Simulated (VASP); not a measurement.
# Gap of SnO2 (Cassiterite), level by level, part 3 of 6

How far up the ladder of functionals must one climb to get the gap of SnO2 (Cassiterite) right? LASPH is on for some levels and off for others; the table marks which. The start is a cell from a database of measured crystal structures.

VASP 6.6.1, plane waves and PAW; the level of theory is named at each step.

Still holding for the runs below: Spin-orbit coupling is off here; with elements this heavy it splits and shifts levels by tenths of an eV or more.

So far, least gap on mesh and path (eV): step 2 (bands, level LDA, k 3×3×4) 1.17; step 3 (bands, level PBE, k 3×3×4) 1.26; step 4 (bands, level r2SCAN, k 3×3×4) 1.98.

## (5) Bands with TB-mBJ, k 3×3×4

This step: TB-mBJ; plane waves and PAW (Sn_d, O) (VASP 6.6.1).

TB-mBJ is a local potential fitted to gaps: it costs far less than a hybrid but gives no energy.

INCAR

```
SYSTEM = SnO2
PREC = Accurate
ENCUT = 520
EDIFF = 1E-06
NELM = 150
ISMEAR = 0
SIGMA = 0.02
LREAL = .FALSE.
ALGO = Normal
METAGGA = MBJ
LASPH = .TRUE.
NBANDS = 42
LORBIT = 11
LWAVE = .FALSE.
LCHARG = .FALSE.
KPAR = 4
NCORE = 2
```

POSCAR

```
SnO2
1.0
    4.7380000000      0.0000000000      0.0000000000
    0.0000000000      4.7380000000      0.0000000000
    0.0000000000      0.0000000000      3.1865000000
Sn O
2 4
Direct
    0.0000000000      0.0000000000      0.0000000000
    0.5000000000      0.5000000000      0.5000000000
    0.3071000000      0.3071000000      0.0000000000
    0.1929000000      0.8071000000      0.5000000000
    0.6929000000      0.6929000000      0.0000000000
    0.8071000000      0.1929000000      0.5000000000
```

KPOINTS

```
Automatic mesh
0
Gamma
3 3 4
0 0 0
```

KPOINTS_OPT

```
Line mode
16
Line-mode
Reciprocal
  0.00000000   0.00000000   0.00000000 GAMMA
  0.00000000   0.50000000   0.00000000 X

  0.00000000   0.50000000   0.00000000 X
  0.50000000   0.50000000   0.00000000 M

  0.50000000   0.50000000   0.00000000 M
  0.00000000   0.00000000   0.00000000 GAMMA

  0.00000000   0.00000000   0.00000000 GAMMA
  0.00000000   0.00000000   0.50000000 Z

  0.00000000   0.00000000   0.50000000 Z
  0.00000000   0.50000000   0.50000000 R

  0.00000000   0.50000000   0.50000000 R
  0.50000000   0.50000000   0.50000000 A

  0.50000000   0.50000000   0.50000000 A
  0.00000000   0.00000000   0.50000000 Z

  0.00000000   0.50000000   0.00000000 X
  0.00000000   0.50000000   0.50000000 R

  0.50000000   0.50000000   0.00000000 M
  0.50000000   0.50000000   0.50000000 A
```

The projector-augmented-wave data sets are Sn_d and O (PBE family, release 64).

Command:

```
$ mpirun -np 8 vasp_std
```

Numbers of over 12 decimals in the logs are rounded to 6 here.

Log:

```text
[... set-up lines as in an earlier step ...]
 entering main loop
       N       E                     dE             d eps       ncg     rms          rms(c)
DAV:   1     0.124754778148E+04    0.12475E+04   -0.23637E+04   882   0.190E+03
DAV:   2     0.703600844212E+03   -0.54395E+03   -0.49951E+03   796   0.541E+02
DAV:   3     0.605920236086E+03   -0.97681E+02   -0.95605E+02   892   0.178E+02
DAV:   4     0.601244904087E+03   -0.46753E+01   -0.46612E+01   836   0.430E+01
[...]
DAV: 104     0.613832458668E+03   -0.16237E-04   -0.43499E-11   384   0.346E-05    0.169E-05
DAV: 105     0.613832468165E+03    0.94968E-05   -0.36952E-11   384   0.402E-05    0.777E-06
DAV: 106     0.613832467868E+03   -0.29716E-06   -0.21291E-11   384   0.276E-05
   1 F= 0.61383247E+03 E0= 0.61383247E+03  d E =-.110436E-29
 Start KPOINTS_OPT (optional k-point list driver)
k-point batch [1-9\144]
       N       E                     dE             ncg
DAV:   1     0.358241061579E+04    0.24512E+04      920
DAV:   2    -0.143636276077E+04   -0.50188E+04      764
DAV:   3    -0.228539321753E+04   -0.84903E+03      876
DAV:   4    -0.232508420911E+04   -0.39691E+02      910
DAV:   5    -0.232672800836E+04   -0.16438E+01     1336
DAV:   6    -0.232674705063E+04   -0.19042E-01     1006
DAV:   7    -0.232674769564E+04   -0.64501E-03     1264
DAV:   8    -0.232674771289E+04   -0.17251E-04     1156
DAV:   9    -0.232674771345E+04   -0.56078E-06      840
[...]
k-point batch [136-144\144]
       N       E                     dE             ncg
DAV:   1     0.376423293826E+04   -0.13223E+05      872
DAV:   2    -0.142721692528E+04   -0.51914E+04      772
DAV:   3    -0.235245028105E+04   -0.92523E+03      850
DAV:   4    -0.239925804818E+04   -0.46808E+02      864
DAV:   5    -0.240111895024E+04   -0.18609E+01     1310
DAV:   6    -0.240113887435E+04   -0.19924E-01      998
DAV:   7    -0.240113949943E+04   -0.62508E-03     1246
DAV:   8    -0.240113951923E+04   -0.19800E-04     1064
DAV:   9    -0.240113951967E+04   -0.44404E-06      768
```

Wall time 69 s (8 MPI ranks of AMD EPYC 9R45, shared host); peak memory 1.6 GiB; 8.8 min of CPU time.

Parts of OUTCAR (step 5):

```text
  Total     -257.5771274   -257.5771274   -263.5517336     -0.0000000      0.0000000      0.0000000
  in kB    -5769.1767187  -5769.1767187  -5902.9951188     -0.0000000      0.0000000      0.0000000
  external PRESSURE =   -5813.7828521 kB  Pullay stress =       0.0000000 kB

 POSITION                                       TOTAL-FORCE (eV/Angst)
 -----------------------------------------------------------------------------------
      0.00000      0.00000      0.00000         0.000000      0.000000      0.000000
      2.36900      2.36900      1.59325         0.000000      0.000000      0.000000
      1.45504      1.45504      0.00000        -0.339486     -0.339486      0.000000
      0.91396      3.82404      1.59325         0.339486     -0.339486      0.000000
      3.28296      3.28296      0.00000         0.339486      0.339486     -0.000000
      3.82404      0.91396      1.59325        -0.339486      0.339486     -0.000000
 -----------------------------------------------------------------------------------
    total drift:                               -0.000000      0.000000      0.000000

  FREE ENERGIE OF THE ION-ELECTRON SYSTEM (eV)
  ---------------------------------------------------
  free  energy   TOTEN  =       613.8324678675 eV

  energy  without entropy=      613.8324678675  energy(sigma->0) =      613.83246787

[... 2 parts as in an earlier step ...]

[... 1 further part left out ...]
[key lines of the parts left out:]
E-fermi :   6.7019
```

This functional is a potential without an energy, so its energies, forces and stress mean nothing and are not read.

The electronic bands at the labelled points (eV, zero at the valence-band top; v1 is the highest filled band, c1 the lowest empty one):

```csv
point,v4,v3,v2,v1,c1,c2,c3,c4
Γ,-0.96,-0.78,-0.78,0.00,3.18,8.20,8.67,8.67
0.47 of the way,-0.96,-0.95,-0.73,-0.21,4.12,7.70,8.92,9.08
X,-0.95,-0.95,-0.57,-0.57,6.17,6.17,9.44,9.44
0.53 of the way,-0.99,-0.99,-0.71,-0.71,6.42,6.42,9.61,9.61
M,-1.02,-1.02,-0.81,-0.81,6.63,6.63,9.72,9.72
0.47 of the way,-1.00,-0.96,-0.80,-0.45,5.17,7.27,9.35,9.38
Γ,-0.96,-0.78,-0.78,0.00,3.18,8.20,8.67,8.67
0.53 of the way,-2.17,-0.80,-0.80,-0.49,5.68,8.83,10.86,10.86
Z,-1.41,-1.41,-1.12,-1.12,7.98,7.98,11.94,11.94
0.47 of the way,-1.25,-1.25,-0.99,-0.99,8.10,8.10,11.06,11.06
R,-1.01,-1.01,-0.49,-0.49,8.32,8.32,10.21,10.21
0.47 of the way,-0.93,-0.93,-0.79,-0.79,7.47,7.47,10.89,10.89
A,-0.87,-0.87,-0.80,-0.80,6.80,6.80,11.20,11.20
0.47 of the way,-1.08,-1.07,-0.95,-0.69,7.44,7.97,10.26,12.08
Z,-1.41,-1.41,-1.12,-1.12,7.98,7.98,11.94,11.94
jump to X,-0.95,-0.95,-0.57,-0.57,6.17,6.17,9.44,9.44
0.47 of the way,-1.05,-1.05,-0.73,-0.73,7.24,7.24,10.92,10.92
R,-1.01,-1.01,-0.49,-0.49,8.32,8.32,10.21,10.21
jump to M,-1.02,-1.02,-0.81,-0.81,6.63,6.63,9.72,9.72
0.47 of the way,-0.81,-0.81,-0.74,-0.74,6.96,6.96,10.93,10.93
A,-0.87,-0.87,-0.80,-0.80,6.80,6.80,11.20,11.20
```

Of the projections kept (Sn, O), the largest for each band there; the rest of the weight can lie on other orbitals:

```csv
point,v4,v3,v2,v1,c1,c2,c3,c4
Γ,O 0.85,O 0.99,O 0.99,O 1.00,Sn 0.65,Sn 0.65,Sn 0.81,Sn 0.81
X,O 0.87,O 0.87,O 0.98,O 0.98,Sn 0.52,Sn 0.52,Sn 0.78,Sn 0.78
M,O 0.85,O 0.85,O 0.96,O 0.96,Sn 0.55,Sn 0.55,Sn 0.60,Sn 0.60
Γ,O 0.85,O 0.99,O 0.99,O 1.00,Sn 0.65,Sn 0.65,Sn 0.81,Sn 0.81
Z,O 0.98,O 0.98,O 0.95,O 0.95,Sn 0.52,Sn 0.52,O 0.52,O 0.52
R,O 1.00,O 1.00,O 0.87,O 0.87,Sn 0.52,Sn 0.52,Sn 0.73,Sn 0.73
```

The gap is 3.18 eV, direct at Γ. Against LDA that is +2.00 eV; this run took 2.8 times the core time.

## (6) Bands with BLYP, k 3×3×4

This step: BLYP; plane waves and PAW (Sn_d, O) (VASP 6.6.1).

BLYP comes from molecular chemistry and underbinds dense solids.

Changes to INCAR since step 5:

```diff
@@ -4,3 +4,3 @@
 EDIFF = 1E-06
-NELM = 150
+NELM = 100
 ISMEAR = 0
@@ -9,4 +9,7 @@
 ALGO = Normal
-METAGGA = MBJ
-LASPH = .TRUE.
+GGA = B5
+ALDAX = 1
+AGGAX = 1
+AGGAC = 1
+ALDAC = 0
 NBANDS = 42
```

POSCAR is that of step 5.

KPOINTS is that of step 5.

KPOINTS_OPT is that of step 5.

Command:

```
$ mpirun -np 8 vasp_std
```

Log:

```text
[banner, memory and clock lines left out]
running    8 mpi-ranks, on    1 nodes
[...]
[... a notice as in an earlier step ...]

 LDA part: xc-table for (Slater(with rela. corr.)+VWN5), standard interpolation
 POSCAR, INCAR and KPOINTS ok, starting setup
[...]
entering main loop
       N       E                     dE             d eps       ncg     rms          rms(c)
DAV:   1     0.609540244371E+03    0.60954E+03   -0.24039E+04   914   0.195E+03
DAV:   2     0.605126128510E+02   -0.54903E+03   -0.50349E+03   804   0.557E+02
DAV:   3    -0.372262450905E+02   -0.97739E+02   -0.95717E+02   878   0.180E+02
DAV:   4    -0.420807232623E+02   -0.48545E+01   -0.48420E+01   832   0.444E+01
[...]
DAV:  12    -0.345344235398E+02   -0.97192E-06   -0.11152E-05  1050   0.202E-02    0.916E-03
DAV:  13    -0.345344218022E+02    0.17376E-05   -0.32473E-06   860   0.252E-02    0.751E-04
DAV:  14    -0.345344218154E+02   -0.13197E-07   -0.41817E-07   472   0.392E-03
   1 F= -.34534422E+02 E0= -.34534422E+02  d E =-.227108E-51
 Start KPOINTS_OPT (optional k-point list driver)
k-point batch [1-9\144]
       N       E                     dE             ncg
DAV:   1     0.338631942520E+04    0.22551E+04      918
DAV:   2    -0.148519736448E+04   -0.48715E+04      764
DAV:   3    -0.232771499805E+04   -0.84252E+03      870
DAV:   4    -0.236807119594E+04   -0.40356E+02      888
DAV:   5    -0.236899868047E+04   -0.92748E+00      968
DAV:   6    -0.236903059186E+04   -0.31911E-01      934
DAV:   7    -0.236903290915E+04   -0.23173E-02     1160
DAV:   8    -0.236903291907E+04   -0.99125E-05      912
DAV:   9    -0.236903291935E+04   -0.28346E-06      630
[...]
k-point batch [136-144\144]
       N       E                     dE             ncg
DAV:   1     0.352570626505E+04   -0.13461E+05      886
DAV:   2    -0.147892937238E+04   -0.50046E+04      764
DAV:   3    -0.240608528784E+04   -0.92716E+03      866
DAV:   4    -0.245527853423E+04   -0.49193E+02      882
DAV:   5    -0.245644202261E+04   -0.11635E+01      922
DAV:   6    -0.245648618353E+04   -0.44161E-01      910
DAV:   7    -0.245648922437E+04   -0.30408E-02     1086
DAV:   8    -0.245648923508E+04   -0.10705E-04      864
DAV:   9    -0.245648923521E+04   -0.13334E-06      536
```

It took 29 s on 8 MPI ranks; peak memory 1.4 GiB; 3.6 min of CPU time.

OUTCAR, selected parts (step 6):

```text
  Total        7.2584452      7.2584452      9.3848938     -0.0000000      0.0000000      0.0000000
  in kB      162.5736482    162.5736482    210.2015473     -0.0000000      0.0000000      0.0000000
  external PRESSURE =     178.4496146 kB  Pullay stress =       0.0000000 kB

 POSITION                                       TOTAL-FORCE (eV/Angst)
 -----------------------------------------------------------------------------------
      0.00000      0.00000      0.00000         0.000000      0.000000      0.000000
      2.36900      2.36900      1.59325         0.000000      0.000000      0.000000
      1.45504      1.45504      0.00000        -0.265739     -0.265739      0.000000
      0.91396      3.82404      1.59325         0.265739     -0.265739      0.000000
      3.28296      3.28296      0.00000         0.265739      0.265739      0.000000
      3.82404      0.91396      1.59325        -0.265739      0.265739      0.000000
 -----------------------------------------------------------------------------------
    total drift:                               -0.000000      0.000000      0.000000

  FREE ENERGIE OF THE ION-ELECTRON SYSTEM (eV)
  ---------------------------------------------------
  free  energy   TOTEN  =       -34.5344218154 eV

  energy  without entropy=      -34.5344218154  energy(sigma->0) =      -34.53442182

[... 2 parts as in an earlier step ...]

[... 1 further part left out ...]
[key lines of the parts left out:]
E-fermi :   6.6772
```

At this level the cell is under a pressure of 17.8 GPa, so at these settings it is away from equilibrium.

The electronic bands at the labelled points (eV, zero at the valence-band top; v1 is the highest filled band, c1 the lowest empty one):

```csv
point,v4,v3,v2,v1,c1,c2,c3,c4
Γ,-1.20,-0.77,-0.77,0.00,1.35,6.18,6.50,6.50
0.47 of the way,-1.19,-1.17,-0.73,-0.25,2.49,5.79,6.72,6.87
X,-1.16,-1.16,-0.62,-0.62,4.47,4.47,7.21,7.21
0.53 of the way,-1.22,-1.22,-0.77,-0.77,4.68,4.68,7.45,7.45
M,-1.28,-1.28,-0.89,-0.89,4.85,4.85,7.63,7.63
0.47 of the way,-1.24,-1.17,-0.83,-0.52,3.54,5.40,7.14,7.25
Γ,-1.20,-0.77,-0.77,0.00,1.35,6.18,6.50,6.50
0.53 of the way,-2.53,-0.86,-0.86,-0.56,4.08,6.94,8.76,8.76
Z,-1.63,-1.63,-1.24,-1.24,6.21,6.21,9.96,9.96
0.47 of the way,-1.43,-1.43,-1.13,-1.13,6.31,6.31,9.07,9.07
R,-1.09,-1.09,-0.68,-0.68,6.48,6.48,8.24,8.24
0.47 of the way,-0.99,-0.99,-0.97,-0.97,5.64,5.64,8.81,8.81
A,-0.96,-0.96,-0.83,-0.83,4.97,4.97,9.02,9.02
0.47 of the way,-1.21,-1.19,-1.01,-0.93,5.65,6.13,8.22,9.92
Z,-1.63,-1.63,-1.24,-1.24,6.21,6.21,9.96,9.96
jump to X,-1.16,-1.16,-0.62,-0.62,4.47,4.47,7.21,7.21
0.47 of the way,-1.29,-1.29,-0.80,-0.80,5.49,5.49,8.77,8.77
R,-1.09,-1.09,-0.68,-0.68,6.48,6.48,8.24,8.24
jump to M,-1.28,-1.28,-0.89,-0.89,4.85,4.85,7.63,7.63
0.47 of the way,-0.86,-0.86,-0.86,-0.86,5.18,5.18,8.82,8.82
A,-0.96,-0.96,-0.83,-0.83,4.97,4.97,9.02,9.02
```

Of the projections kept (Sn, O), the largest for each band there; the rest of the weight can lie on other orbitals:

```csv
point,v4,v3,v2,v1,c1,c2,c3,c4
Γ,O 0.85,O 0.99,O 0.99,O 1.00,Sn 0.65,Sn 0.63,Sn 0.80,Sn 0.80
X,O 0.87,O 0.87,O 0.97,O 0.97,Sn 0.50,Sn 0.50,Sn 0.75,Sn 0.75
M,O 0.85,O 0.85,O 0.96,O 0.96,Sn 0.54,Sn 0.54,Sn 0.57,Sn 0.57
Γ,O 0.85,O 0.99,O 0.99,O 1.00,Sn 0.65,Sn 0.63,Sn 0.80,Sn 0.80
Z,O 0.97,O 0.97,O 0.94,O 0.94,Sn 0.50,Sn 0.50,O 0.57,O 0.57
R,O 1.00,O 1.00,O 0.88,O 0.88,O 0.51,O 0.51,Sn 0.70,Sn 0.70
```

The gap is 1.35 eV, direct at Γ. Against LDA that is +0.18 eV; the cost is about the same.

## (7) Bands with SCAN, k 3×3×4

This step: SCAN; plane waves and PAW (Sn_d, O) (VASP 6.6.1).

SCAN adds the kinetic-energy density; it is numerically more delicate than r2SCAN.

Changes to INCAR since step 6:

```diff
@@ -9,7 +9,4 @@
 ALGO = Normal
-GGA = B5
-ALDAX = 1
-AGGAX = 1
-AGGAC = 1
-ALDAC = 0
+METAGGA = SCAN
+LASPH = .TRUE.
 NBANDS = 42
```

POSCAR is that of step 6.

KPOINTS is that of step 6.

KPOINTS_OPT is that of step 6.

Command:

```
$ mpirun -np 8 vasp_std
```

Log:

```text
[... set-up lines as in an earlier step ...]
 entering main loop
       N       E                     dE             d eps       ncg     rms          rms(c)
DAV:   1     0.539008355810E+03    0.53901E+03   -0.24455E+04   906   0.198E+03
DAV:   2    -0.213591092981E+02   -0.56037E+03   -0.51386E+03   788   0.565E+02
DAV:   3    -0.120579530915E+03   -0.99220E+02   -0.97116E+02   882   0.183E+02
DAV:   4    -0.125348864994E+03   -0.47693E+01   -0.47527E+01   838   0.443E+01
[...]
DAV:  20    -0.107646258306E+03    0.16924E-05   -0.12286E-08   434   0.112E-03    0.312E-04
DAV:  21    -0.107646259389E+03   -0.10820E-05   -0.24353E-09   438   0.581E-04    0.133E-04
DAV:  22    -0.107646260164E+03   -0.77526E-06   -0.13253E-09   434   0.326E-04
   1 F= -.10764626E+03 E0= -.10764626E+03  d E =-.826793E-36
 Start KPOINTS_OPT (optional k-point list driver)
k-point batch [1-9\144]
       N       E                     dE             ncg
DAV:   1     0.301257017188E+04    0.18814E+04      918
DAV:   2    -0.200620631969E+04   -0.50188E+04      772
DAV:   3    -0.285568654321E+04   -0.84948E+03      868
DAV:   4    -0.289483777710E+04   -0.39151E+02      886
DAV:   5    -0.289578106014E+04   -0.94328E+00     1032
DAV:   6    -0.289580717638E+04   -0.26116E-01      934
DAV:   7    -0.289580898141E+04   -0.18050E-02     1144
DAV:   8    -0.289580898891E+04   -0.75000E-05      868
DAV:   9    -0.289580898905E+04   -0.13394E-06      598
[...]
k-point batch [136-144\144]
       N       E                     dE             ncg
DAV:   1     0.323724811477E+04   -0.13750E+05      870
DAV:   2    -0.197544923610E+04   -0.52127E+04      764
DAV:   3    -0.293344376607E+04   -0.95799E+03      852
DAV:   4    -0.298382956159E+04   -0.50386E+02      880
DAV:   5    -0.298499609528E+04   -0.11665E+01      940
DAV:   6    -0.298503844016E+04   -0.42345E-01      932
DAV:   7    -0.298504116103E+04   -0.27209E-02     1076
DAV:   8    -0.298504117227E+04   -0.11246E-04      876
DAV:   9    -0.298504117242E+04   -0.14664E-06      572
```

Elapsed: 80 s, on 8 MPI ranks; peak memory 1.5 GiB; 11 min of CPU time.

OUTCAR, selected parts (step 7):

```text
  Total        1.3203890      1.3203890      1.9927985     -0.0000000      0.0000000      0.0000000
  in kB       29.5738887     29.5738887     44.6344234     -0.0000000      0.0000000      0.0000000
  external PRESSURE =      34.5940669 kB  Pullay stress =       0.0000000 kB

 POSITION                                       TOTAL-FORCE (eV/Angst)
 -----------------------------------------------------------------------------------
      0.00000      0.00000      0.00000        -0.000000      0.000000     -0.000000
      2.36900      2.36900      1.59325        -0.000000      0.000000     -0.000000
      1.45504      1.45504      0.00000        -0.186893     -0.186893      0.000000
      0.91396      3.82404      1.59325         0.186893     -0.186893     -0.000000
      3.28296      3.28296      0.00000         0.186893      0.186893     -0.000000
      3.82404      0.91396      1.59325        -0.186893      0.186893     -0.000000
 -----------------------------------------------------------------------------------
    total drift:                               -0.000000      0.000000      0.000000

  FREE ENERGIE OF THE ION-ELECTRON SYSTEM (eV)
  ---------------------------------------------------
  free  energy   TOTEN  =      -107.6462601638 eV

  energy  without entropy=     -107.6462601638  energy(sigma->0) =     -107.64626016

[... 2 parts as in an earlier step ...]

[... 1 further part left out ...]
[key lines of the parts left out:]
E-fermi :   5.8582
```

At this level the cell is under a pressure of 3.5 GPa, so at these settings it is away from equilibrium.

The electronic bands at the labelled points (eV, zero at the valence-band top; v1 is the highest filled band, c1 the lowest empty one):

```csv
point,v4,v3,v2,v1,c1,c2,c3,c4
Γ,-1.20,-0.79,-0.79,0.00,1.87,6.84,7.06,7.06
0.47 of the way,-1.19,-1.17,-0.75,-0.25,3.01,6.44,7.28,7.45
X,-1.16,-1.16,-0.64,-0.64,5.08,5.08,7.79,7.79
0.53 of the way,-1.23,-1.23,-0.80,-0.80,5.31,5.31,8.04,8.04
M,-1.28,-1.28,-0.93,-0.93,5.51,5.51,8.22,8.22
0.47 of the way,-1.25,-1.17,-0.85,-0.53,4.11,6.05,7.73,7.84
Γ,-1.20,-0.79,-0.79,0.00,1.87,6.84,7.06,7.06
0.53 of the way,-2.56,-0.88,-0.88,-0.58,4.70,7.75,9.44,9.44
Z,-1.69,-1.69,-1.29,-1.29,7.01,7.01,10.58,10.58
0.47 of the way,-1.48,-1.48,-1.16,-1.16,7.10,7.10,9.73,9.73
R,-1.13,-1.13,-0.67,-0.67,7.29,7.29,8.88,8.88
0.47 of the way,-1.02,-1.02,-0.98,-0.98,6.37,6.37,9.47,9.47
A,-0.99,-0.99,-0.86,-0.86,5.67,5.67,9.61,9.61
0.47 of the way,-1.26,-1.24,-1.05,-0.92,6.39,6.89,8.86,10.60
Z,-1.69,-1.69,-1.29,-1.29,7.01,7.01,10.58,10.58
jump to X,-1.16,-1.16,-0.64,-0.64,5.08,5.08,7.79,7.79
0.47 of the way,-1.28,-1.28,-0.83,-0.83,6.20,6.20,9.42,9.42
R,-1.13,-1.13,-0.67,-0.67,7.29,7.29,8.88,8.88
jump to M,-1.28,-1.28,-0.93,-0.93,5.51,5.51,8.22,8.22
0.47 of the way,-0.90,-0.90,-0.87,-0.87,5.89,5.89,9.45,9.45
A,-0.99,-0.99,-0.86,-0.86,5.67,5.67,9.61,9.61
```

Of the projections kept (Sn, O), the largest for each band there; the rest of the weight can lie on other orbitals:

```csv
point,v4,v3,v2,v1,c1,c2,c3,c4
Γ,O 0.85,O 0.99,O 0.99,O 1.00,Sn 0.66,Sn 0.67,Sn 0.80,Sn 0.80
X,O 0.86,O 0.86,O 0.97,O 0.97,Sn 0.52,Sn 0.52,Sn 0.76,Sn 0.76
M,O 0.84,O 0.84,O 0.96,O 0.96,Sn 0.56,Sn 0.56,Sn 0.57,Sn 0.57
Γ,O 0.85,O 0.99,O 0.99,O 1.00,Sn 0.66,Sn 0.67,Sn 0.80,Sn 0.80
Z,O 0.97,O 0.97,O 0.93,O 0.93,Sn 0.52,Sn 0.52,O 0.56,O 0.56
R,O 1.00,O 1.00,O 0.87,O 0.87,Sn 0.52,Sn 0.52,Sn 0.71,Sn 0.71
```

The gap is 1.87 eV, direct at Γ. Against LDA that is +0.70 eV; this run took 3.2 times the core time.

[end of part 3 of 6]

[Lines on the potential files, build, host, timing and source positions are cut from VASP's logs without a mark.]

[Logs are printed without paths, hosts, clocks, repeated set-up lines and the standing remarks that a program may print on its own settings, such as how far it seeks lower states.]

[Hosts, paths, dates, database ids (printed as entryN), source tags and the programs' standing remarks are cut or masked in the printed files.]

[A measured line is paired with the nearest computed mode of its activity, which favours agreement.]

[In band tables of VASP the shares of atoms and orbitals are scaled to a sum of 1 inside the atoms' spheres.]
